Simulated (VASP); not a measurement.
```
CELL_PARAMETERS angstrom
      0.00000     2.72502     2.72502
      2.72502     0.00000     2.72502
      2.72502     2.72502     0.00000
ATOMIC_POSITIONS crystal
  Ce 0.00000 0.00000 0.00000
  O  0.25000 0.25000 0.25000
  O  0.75000 0.75000 0.75000
```

Level of theory: TPSS meta-GGA, VASP's PBE PAW potentials (set 64) (plane waves; VASP). Numerical set-up: 520 eV cut-off, 7×7×7 Γ-centred mesh, Gaussian smearing of 0.050 eV, potentials Ce O.

Question: Give the energy at these volumes per atom, relative to the lowest: 12.65, 13.06, 13.46, 13.86, 14.27 Å³.

Answer: 33.5, 8.4, 0.0, 5.6, 23.1 meV/atom. A third-order Birch-Murnaghan fit gives B0 = 183 GPa and B0′ = 4.5.

Measured: bulk modulus 220 GPa (computed value off by -16.6 %), as given by High Pressure Brillouin Spectroscopy and X-ray Diffraction of Cerium Dioxide, PMC8269805; a 5.391 Å at 0 K (computed value off by +1.1 %), as given by Stimac et al., (2024), arXiv:2411.06536 [extrapolated to 0 K]. The calculation is for a static lattice, while the measured bulk modulus holds thermal and zero-point effects. These usually soften a crystal, so they don't explain why the computed value is too low.

The compound is CeO2 in the fluorite structure. It was relaxed first. The run is not spin-polarised, so no magnetic state was tried.
